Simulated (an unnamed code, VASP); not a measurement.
# Al9Ga4P11O48 (Al_P1) in two plane-wave programs, part 2 of 2

Wanted: the spread between two codes on one cell, functional and k mesh. Of the first pair: The structure shown is the start of the unnamed-code relaxation below; VASP solves that cell, so the two are compared at the walk's first step.

VASP 6.6.1 and the unnamed code.

So far: The structure; the unnamed code: relaxation, PBEsol.

## (3) VASP: single point, PBEsol, start cell, pair 1

Level of this step: PBEsol, spin-polarised from a ferromagnetic start; plane waves and PAW (Al, Ga_d, P, O) (VASP).

The same cell, functional and mesh now go to VASP, with its own data sets.

Lines of VASP's logs that name or quote its potential files are left out.

File INCAR:

```
SYSTEM = Al9Ga4P11O48
PREC = Accurate
ENCUT = 520
EDIFF = 1E-06
NELM = 200
ISMEAR = 0
SIGMA = 0.01
LREAL = Auto
ALGO = Normal
GGA = PS
NELECT = 423
NBANDS = 264
ISPIN = 2
MAGMOM = -0 0 -0 0 -0 -0 -0 0 -0 0 0 -0 0 0 -0 -0 -0 -0 -0 0 -0 -0 -0 -0 0 0 0 0 0 0 0 0 0 0 0 0 -0 0.25 0 0 0 0 0.01 0 0.11 0 0 0 0 0.01 0 0 0 0 0 0 0 0 0 0 0 -0 0 0.25 0 0 0 0 0 0 0.13 0.01
LORBIT = 11
LWAVE = .FALSE.
LCHARG = .FALSE.
ISIF = 2
ISYM = 0
NUPDOWN = 1
LASPH = .TRUE.
GGA_COMPAT = .FALSE.
NCORE = 2
```

File POSCAR:

```
Al9Ga4P11O48
1.0
    8.5754128112     -4.9779479945     -0.0427180058
    8.5754128112      4.9779479945     -0.0427180058
   -0.0838676572      0.0000000000     11.0343038487
Al Ga P O
9 4 11 48
Direct
    0.2732240747      0.5012190239      0.1686856453
    0.0032172286      0.2312246327      0.8296015783
    0.2645137080      0.0041373449      0.1702502730
    0.9963002944      0.7329729162      0.8287441802
    0.5016345307      0.7262148198      0.3322502557
    0.7674901256      0.5055261595      0.1653576648
    0.4960124686      0.2365856925      0.8343103705
    0.7665147504      0.0034740359      0.1635614186
    0.5027961172      0.7300214721      0.8362669395
    0.2348149302      0.2658777296      0.4956052205
    0.2338537868      0.7643553113      0.5041286318
    0.7301086612      0.2654539476      0.4971922583
    0.7281822835      0.7709645706      0.4989305750
    0.2286982208      0.2673786169      0.9994475785
    0.2634680249      0.0015884309      0.6665445128
    0.4977080046      0.2362552933      0.3349952565
    0.2356224209      0.7676287824      0.9962824923
    0.2681699592      0.4998744690      0.6633311378
    0.7306723567      0.2699377322      0.9972644461
    0.7710132375      0.0026681274      0.6709509931
    0.9985826815      0.2358591649      0.3348659729
    0.7317302177      0.7679244488      0.9960394653
    0.7716815381      0.4972513911      0.6695512817
    0.9986162454      0.7339242475      0.3365533273
    0.2070984482      0.4475780598      0.5594446700
    0.4379247559      0.3595868543      0.2331086891
    0.3582644614      0.2060836831      0.9002672904
    0.0434773516      0.2973900083      0.4431425164
    0.1432519710      0.0656350493      0.7677862014
    0.2944527074      0.1494963919      0.1052824570
    0.2102755507      0.4253641778      0.0494716540
    0.4234587687      0.3624539129      0.7158740353
    0.3708284329      0.1972087003      0.3684723087
    0.0734938789      0.2965506487      0.9490259384
    0.1335605549      0.0735731866      0.2850245365
    0.3015014938      0.1274396110      0.6257363947
    0.2075874455      0.9552581732      0.5595031214
    0.4355430970      0.8576776798      0.2291230917
    0.3566995338      0.7001107149      0.8973560056
    0.0478673963      0.7975323193      0.4416070879
    0.1480499219      0.5565770906      0.7646274180
    0.2884567587      0.6496184265      0.1022201053
    0.2052853441      0.9255843516      0.0472944651
    0.4262604314      0.8667140084      0.7178282743
    0.3698255557      0.6980577915      0.3763493288
    0.0841800314      0.7881452002      0.9499724802
    0.1339422176      0.5821712875      0.2856515449
    0.2979055679      0.6367929973      0.6307801157
    0.7031955790      0.4564658017      0.5581658350
    0.9396334389      0.3588362905      0.2296827305
    0.8539048456      0.2091295278      0.9011648442
    0.5519597677      0.2937025498      0.4461132370
    0.6507293606      0.0602768281      0.7685391741
    0.7993662117      0.1442896614      0.1009049698
    0.7106543302      0.4251292501      0.0498292794
    0.9186890332      0.3704520883      0.7202811022
    0.8631943819      0.2034024348      0.3747214093
    0.5781174321      0.2909816481      0.9540911075
    0.6333992364      0.0816457824      0.2807305599
    0.8020629233      0.1360585770      0.6263216760
    0.7029038041      0.9516577086      0.5544329440
    0.9354690655      0.8589427538      0.2331423649
    0.8598650226      0.7028266203      0.8988439331
    0.5531427168      0.7906144625      0.4404860237
    0.6459505769      0.5642618971      0.7661780008
    0.7941202763      0.6481177466      0.1064584181
    0.7129436693      0.9225545373      0.0499867712
    0.9258725702      0.8656350988      0.7186657848
    0.8652950166      0.7007487014      0.3763114848
    0.5770020476      0.7885004404      0.9524235228
    0.6320902856      0.5798645491      0.2793450621
    0.7978096530      0.6300592063      0.6302299452
```

File KPOINTS:

```
Points of the shifted mesh
1
Reciprocal
 0.2500000000  0.2500000000  0.2500000000 1
```

The projector-augmented-wave data sets are Al, Ga_d, P and O (PBE family, release 64).

Command:

```bash
$ mpirun -np 8 vasp_std
```

Numbers of over 12 decimals in the logs are rounded to 6 here.

Log:

```text
[banner, memory and clock lines left out]
running    8 mpi-ranks, on    1 nodes
[...]
|                                                                             |
|               ----> ADVICE to this user running VASP <----                  |
|                                                                             |
|     You enforced a specific xc type in the INCAR file but a different       |
|     [... a line on the potential file left out ...]
|     I HOPE YOU KNOW WHAT YOU ARE DOING!                                     |
|                                                                             |

 LDA part: xc-table for (Slater+PW92), standard interpolation
 POSCAR, INCAR and KPOINTS ok, starting setup
[...]
entering main loop
       N       E                     dE             d eps       ncg     rms          rms(c)
DAV:   1     0.540784262388E+04    0.54078E+04   -0.18451E+05  1056   0.174E+03
DAV:   2     0.313511124091E+03   -0.50943E+04   -0.47887E+04  1240   0.468E+02
DAV:   3    -0.540692811632E+03   -0.85420E+03   -0.83713E+03  1288   0.207E+02
DAV:   4    -0.603240237650E+03   -0.62547E+02   -0.62001E+02  1528   0.578E+01
DAV:   5    -0.605128971974E+03   -0.18887E+01   -0.18823E+01  1448   0.995E+00BRMIX: very serious problems
 the old and the new charge density differ
 old charge density:   422.00000 new  423.00000
    0.790E+01
DAV:   6    -0.532065813698E+03    0.73063E+02   -0.28357E+02  1680   0.545E+01    0.414E+01
DAV:   7    -0.532912894237E+03   -0.84708E+00   -0.32230E+01  1264   0.128E+01    0.143E+01
DAV:   8    -0.532727731702E+03    0.18516E+00   -0.57432E+00  1432   0.666E+00    0.899E+00
DAV:   9    -0.532800720280E+03   -0.72989E-01   -0.27593E+00  1600   0.405E+00    0.626E+00
[...]
DAV:  24    -0.532861765588E+03   -0.36947E-05   -0.34722E-05  1432   0.161E-02    0.311E-02
DAV:  25    -0.532861762405E+03    0.31825E-05   -0.13103E-05  1360   0.135E-02    0.158E-02
DAV:  26    -0.532861762828E+03   -0.42334E-06   -0.43951E-06  1096   0.632E-03
   1 F= -.53286176E+03 E0= -.53286176E+03  d E =-.787581E-12  mag=     1.0000
```

Parts of OUTCAR (step 3):

```text
  Total       27.1884221     20.0193629     29.6422102    -10.1370750      5.6580171      7.2233398
  in kB       46.2413712     34.0484192     50.4147111    -17.2408772      9.6230105     12.2852711
  external PRESSURE =      43.5681672 kB  Pullay stress =       0.0000000 kB

 POSITION                                       TOTAL-FORCE (eV/Angst)
 -----------------------------------------------------------------------------------
      6.62702      1.13495      1.82825        -0.164967      1.511843     -0.261659
      1.94086      1.13501      9.14406        -1.074961      1.194263      1.443505
      2.28952     -1.29614      1.86712         0.237083     -1.498623     -0.862379
     14.75973     -1.31083      9.07074         0.483023     -2.224299      1.642682
     10.50145      1.11795      3.61370         0.794399      3.481943     -1.117953
     10.90277     -1.30404      1.77023        -0.886422      0.452661      1.716602
      6.21236     -1.29141      9.17474        -0.019714     -1.172339      0.130391
      6.58925     -3.79838      1.77189         0.798403     -0.535219      1.059855
     10.50178      1.13112      9.17496        -0.899267      0.390393     -1.360300
      4.25208      0.15463      5.44727        -0.708388     -0.554685      0.396679
      8.51778      2.64081      5.52007         1.329206     -0.602935     -2.649139
      8.49566     -2.31303      5.44364         2.214925      0.086382      1.012743
     12.81396      0.21297      5.44131        -1.311005     -0.334439      0.385769
      4.17024      0.19255     11.00702         2.788007     -0.837574      1.524771
[...]
-----------------------------------------------------------------------------------
    total drift:                                0.005794     -0.013242      0.021638

  FREE ENERGIE OF THE ION-ELECTRON SYSTEM (eV)
  ---------------------------------------------------
  free  energy   TOTEN  =      -532.8617628283 eV

  energy  without entropy=     -532.8617628283  energy(sigma->0) =     -532.86176283

 magnetization (x)
# of ion       s       p       d       tot
------------------------------------------
    1       -0.000  -0.000   0.000  -0.000
    2        0.000   0.000   0.000   0.000
    3       -0.001  -0.001   0.000  -0.002
    4       -0.000   0.000   0.000   0.000
    5       -0.003  -0.006   0.000  -0.008
    6       -0.001  -0.001   0.000  -0.001
    7       -0.000  -0.000   0.000  -0.000
    8        0.000   0.000   0.000   0.000
    9       -0.000  -0.000   0.000  -0.000
   10        0.000  -0.000   0.000   0.000
   11       -0.002  -0.002   0.002  -0.002
   12       -0.000  -0.000   0.000  -0.000
   13       -0.003  -0.002   0.005   0.000
[...]
--------------------------------------------------
tot          0.000   0.796   0.007   0.803

[... 3 further parts left out ...]
[key lines of the parts left out:]
E-fermi :   2.2874
```

The run ends at a pressure of 4.36 GPa, with forces up to 11 eV/Å.

## (4) Comparison

Known differences besides the potentials themselves: VASP starts from the moments at which the unnamed code ended; fixed occupations in the unnamed code, narrow Gaussian smearing in VASP; the cutoff is 420 eV in the unnamed code and 520 eV in VASP (PREC = Accurate, projectors in real space); the unnamed code makes its cores anew for this functional, VASP keeps those of its PBE data sets. Total energies have different zeros and are not compared.

Forces on 7 of the 72 atoms, those with the largest forces and the largest differences (eV/Å; atoms numbered as in POSCAR):

| atom | unnamed code x, y, z | VASP x, y, z |
| --- | --- | --- |
| P15 | 3.283, -2.756, 2.237 | 3.241, -2.730, 2.188 |
| P19 | 1.861, -1.369, 3.598 | 1.832, -1.343, 3.550 |
| P21 | -2.902, 0.230, -3.417 | -2.893, 0.225, -3.368 |
| O38 | 1.708, 3.133, -3.453 | 1.774, 3.218, -3.576 |
| O45 | -7.437, 3.449, 3.551 | -7.691, 3.547, 3.637 |
| O64 | 4.806, 0.524, 5.871 | 5.012, 0.515, 6.102 |
| O71 | -0.819, -9.584, -4.176 | -0.854, -9.885, -4.287 |

The forces differ by 47 meV/Å r.m.s., which is 2.7 % of the r.m.s. force of 1.777 eV/Å (both taken over all components). Moments aren't recorded for both runs of this pair, so they may hold unlike magnetic states. The cell carries a charge of -1 e against a uniform background, so its pressure also hangs on how the neutralising background is counted, and in a defect's cell a gap may be the spacing between its levels.

## (5) the unnamed code: relaxation, PBEsol

This run makes the geometry at which the two programs are then compared.

The structure compared here is the end of the unnamed-code relaxation.

This is the run of step 2 again, met here at its other cell.

## (6) VASP: single point, PBEsol, relaxed atoms in a fixed cell, pair 2

The same cell, functional and mesh now go to VASP, with its own data sets.

INCAR is that of step 3.

File POSCAR:

```
Al9Ga4P11O48
1.0
    8.5754128200     -4.9779480000     -0.0427180000
    8.5754128200      4.9779480000     -0.0427180000
   -0.0838676600      0.0000000000     11.0343038500
Al Ga P O
9 4 11 48
Direct
    0.2611823702      0.5118854480      0.1749913234
    0.0028982537      0.2338162920      0.8326370551
    0.2787993143      0.9986648978      0.1657617164
    0.9961898094      0.7370344081      0.8324606557
    0.4984694668      0.7137865657      0.3302085295
    0.7799404585      0.4903412906      0.1690880030
    0.4991620945      0.2374971484      0.8331174605
    0.7680435668      0.0016343888      0.1673739878
    0.5002337486      0.7289792261      0.8334889518
    0.2359033663      0.2654693266      0.5013241837
    0.2262820227      0.7661919794      0.4956072695
    0.7391097200      0.2704412820      0.4934656367
    0.7188061236      0.7753737550      0.5018250313
    0.2321480177      0.2749724951      0.0025495903
    0.2687750082      0.9992188529      0.6666574368
    0.4974518270      0.2387936222      0.3327505281
    0.2321314584      0.7710173941      0.0002622694
    0.2619372616      0.5072499801      0.6701596598
    0.7426506287      0.2620438966      0.9965517166
    0.7675106174      0.0088242439      0.6653865517
    0.0088505147      0.2255747854      0.3295705520
    0.7351864511      0.7632074003      0.0024970424
    0.7700934093      0.5049262086      0.6676778083
    0.9867044958      0.7360709035      0.3371604954
    0.2051410168      0.4510655654      0.5602421876
    0.4348774097      0.3616406265      0.2327057838
    0.3539555091      0.2153602943      0.9009784466
    0.0528698192      0.2909882725      0.4415788961
    0.1491862577      0.0625151737      0.7698793259
    0.2903357430      0.1541902414      0.1036374953
    0.2054618766      0.4304405664      0.0543670289
    0.4168212122      0.3761262368      0.7190090216
    0.3703397550      0.2034840683      0.3745394587
    0.0779115773      0.2997652734      0.9486248136
    0.1451530641      0.0707789333      0.2863820468
    0.3048610384      0.1267021240      0.6256168212
    0.2018387342      0.9498395924      0.5602654170
    0.4538649982      0.8513483234      0.2169407641
    0.3555699387      0.7039127041      0.9000967747
    0.0332163269      0.7954343687      0.4507013177
    0.1394569182      0.5612924978      0.7711420935
    0.2851879150      0.6549029250      0.1048002525
    0.2090977363      0.9272240073      0.0473363816
    0.4205051851      0.8659339196      0.7177889987
    0.3431475482      0.6863304736      0.3656944306
    0.0764493258      0.7990061981      0.9474206270
    0.1190473814      0.5818015957      0.2875104272
    0.2870112805      0.6414698139      0.6319746310
    0.7128985164      0.4523532361      0.5562456938
    0.9597876054      0.3411266946      0.2243932761
    0.8622601519      0.1978600510      0.8935706652
    0.5518842544      0.2971084164      0.4425645405
    0.6444757524      0.0683741338      0.7662945388
    0.7985671471      0.1417470439      0.0987033856
    0.7253095203      0.4150926994      0.0438992678
    0.9234643567      0.3721367817      0.7173851628
    0.8771967820      0.1944693893      0.3684621322
    0.5840200302      0.2938685904      0.9477288832
    0.6304609431      0.0875076456      0.2816114231
    0.8008663713      0.1376120588      0.6239964061
    0.7069609386      0.9565929996      0.5563857296
    0.9367317624      0.8571819600      0.2350884881
    0.8536398032      0.7094657173      0.8987899867
    0.5343248651      0.8016881110      0.4560918551
    0.6466145625      0.5584777777      0.7678612586
    0.7991473915      0.6404892154      0.1021952708
    0.7066936172      0.9200028339      0.0534552499
    0.9187093029      0.8754829475      0.7174586739
    0.8529196916      0.7075005496      0.3719367707
    0.5805152221      0.7880249046      0.9500143995
    0.6544123473      0.5390042006      0.2867302651
    0.7995603444      0.6373355054      0.6300413739
```

KPOINTS is that of step 3.

Command:

```bash
$ mpirun -np 8 vasp_std
```

Log:

```text
[banner, memory and clock lines left out]
running    8 mpi-ranks, on    1 nodes
[...]
[... a notice as in an earlier step ...]

 LDA part: xc-table for (Slater+PW92), standard interpolation
 POSCAR, INCAR and KPOINTS ok, starting setup
[...]
entering main loop
       N       E                     dE             d eps       ncg     rms          rms(c)
DAV:   1     0.537458319473E+04    0.53746E+04   -0.18428E+05  1056   0.174E+03
DAV:   2     0.281913057098E+03   -0.50927E+04   -0.48211E+04  1256   0.467E+02
DAV:   3    -0.542633204571E+03   -0.82455E+03   -0.80767E+03  1280   0.206E+02
DAV:   4    -0.604391762482E+03   -0.61759E+02   -0.61276E+02  1584   0.570E+01
DAV:   5    -0.605859466260E+03   -0.14677E+01   -0.14623E+01  1424   0.901E+00BRMIX: very serious problems
 the old and the new charge density differ
 old charge density:   422.00000 new  423.00000
    0.789E+01
DAV:   6    -0.537718065637E+03    0.68141E+02   -0.27261E+02  1672   0.510E+01    0.407E+01
DAV:   7    -0.538242206730E+03   -0.52414E+00   -0.23704E+01  1312   0.109E+01    0.132E+01
DAV:   8    -0.538405486334E+03   -0.16328E+00   -0.59105E+00  1512   0.537E+00    0.691E+00
DAV:   9    -0.538352249852E+03    0.53236E-01   -0.45810E+00  1728   0.393E+00    0.675E+00
[...]
DAV:  21    -0.538319293910E+03    0.12914E-05   -0.12624E-05  1248   0.105E-02    0.104E-02
DAV:  22    -0.538319292402E+03    0.15072E-05   -0.10682E-05  1160   0.124E-02    0.751E-03
DAV:  23    -0.538319291768E+03    0.63438E-06   -0.51561E-06  1056   0.746E-03
   1 F= -.53831929E+03 E0= -.53831929E+03  d E =-.134674E-41  mag=     1.0000
```

OUTCAR, selected parts (step 6):

```text
  Total        8.0256063     10.8720332      8.4990296     -1.9449172      0.8468602     -0.4319406
  in kB       13.6497454     18.4908754     14.4549317     -3.3078653      1.4403181     -0.7346335
  external PRESSURE =      15.5318508 kB  Pullay stress =       0.0000000 kB

 POSITION                                       TOTAL-FORCE (eV/Angst)
 -----------------------------------------------------------------------------------
      6.61470      1.24799      1.89788         0.018854     -0.004809      0.005464
      1.96009      1.14950      9.17746        -0.009612     -0.002728     -0.008483
     10.94088      3.58345      1.77449         0.001580      0.044157     -0.005124
     14.79330     -1.29006      9.11158        -0.011024     -0.003485      0.001588
     10.36790      1.07184      3.59184        -0.014594     -0.008020     -0.000986
     10.87901     -1.44161      1.81150         0.042367     -0.025565     -0.048901
      6.24729     -1.30255      9.16140        -0.010480     -0.007782     -0.003621
      6.58627     -3.81515      1.81398         0.013718      0.000763      0.004328
     10.47111      1.13868      9.14446        -0.014643     -0.008799      0.002408
      4.25743      0.14718      5.51035         0.004134      0.021039     -0.004102
      8.46931      2.68764      5.42628         0.011038      0.019388     -0.003790
      8.61593     -2.33301      5.40192         0.004066      0.030104     -0.004074
     12.77112      0.28159      5.47346         0.012898      0.007506     -0.006048
      4.34855      0.21318      0.00647         0.000557      0.013312      0.004700
[...]
-----------------------------------------------------------------------------------
    total drift:                               -0.020259      0.010254      0.015440

  FREE ENERGIE OF THE ION-ELECTRON SYSTEM (eV)
  ---------------------------------------------------
  free  energy   TOTEN  =      -538.3192917680 eV

  energy  without entropy=     -538.3192917680  energy(sigma->0) =     -538.31929177

 magnetization (x)
# of ion       s       p       d       tot
------------------------------------------
    1       -0.000  -0.000   0.000  -0.000
    2        0.000   0.000   0.000   0.000
    3       -0.001  -0.001   0.000  -0.002
    4        0.000   0.000   0.000   0.000
    5       -0.003  -0.006   0.000  -0.009
    6       -0.001  -0.001   0.000  -0.001
    7       -0.000  -0.000   0.000  -0.000
    8        0.000  -0.000   0.000  -0.000
    9       -0.000   0.000   0.000  -0.000
   10        0.000  -0.000   0.000   0.000
   11       -0.002  -0.002   0.002  -0.001
   12       -0.000   0.000  -0.000  -0.000
   13       -0.003  -0.003   0.005  -0.001
[...]
--------------------------------------------------
tot          0.001   0.797   0.007   0.805

[... 1 part as in an earlier step ...]

[... 2 further parts left out ...]
[key lines of the parts left out:]
E-fermi :   1.4733
```

The run ends at a pressure of 1.55 GPa, with forces up to 0.070 eV/Å.

## (7) Differences

What differs besides the data sets and the points named for the pairs above, as far as they apply: site moments are counted in spheres of each program's own size. Total energies have different zeros and are not compared.

Compared:

| quantity | unnamed code | VASP | difference |
| --- | --- | --- | --- |
| total moment, fixed by the input (μB) | 1.00 | 1.00 | 0.00 |
| moment on O64 (μB) | 0.25 | 0.26 | -0.01 |
| moment on O38 (μB) | 0.25 | 0.26 | -0.01 |
| moment on O71 (μB) | 0.13 | 0.13 | -0.01 |
| moment on O45 (μB) | 0.11 | 0.12 | 0.00 |

The largest component of a force difference here is 60 meV/Å. The cell carries a charge of -1 e against a uniform background, so its pressure also hangs on how the neutralising background is counted, and in a defect's cell a gap may be the spacing between its levels.

## (8) Summary of results

```
r.m.s. force difference (single point, PBEsol, start cell, pair 1)                    : 2.7 % of the r.m.s. force
r.m.s. force difference (single point, PBEsol, relaxed atoms in a fixed cell, pair 2) : 18 meV/Å
```

The r.m.s. force difference is 18 meV/Å (single point, PBEsol, relaxed atoms in a fixed cell, pair 2), beyond the 12 meV/Å picked in this series as the mark of a large difference. What causes the difference of the single point, PBEsol, relaxed atoms in a fixed cell, pair 2 pair stays open here. How closely two codes agree says nothing of how well the functional describes the real material.

[Lines on the potential files, build, host, timing and source positions are cut from VASP's logs without a mark.]

[Logs are printed without paths, hosts, clocks, repeated set-up lines and the standing remarks that a program may print on its own settings, such as how far it seeks lower states.]

[Hosts, paths, dates, database ids (printed as entryN), source tags and the programs' standing remarks are cut or masked in the printed files.]

[VASP runs that did not converge can be left out without a line of their own.]
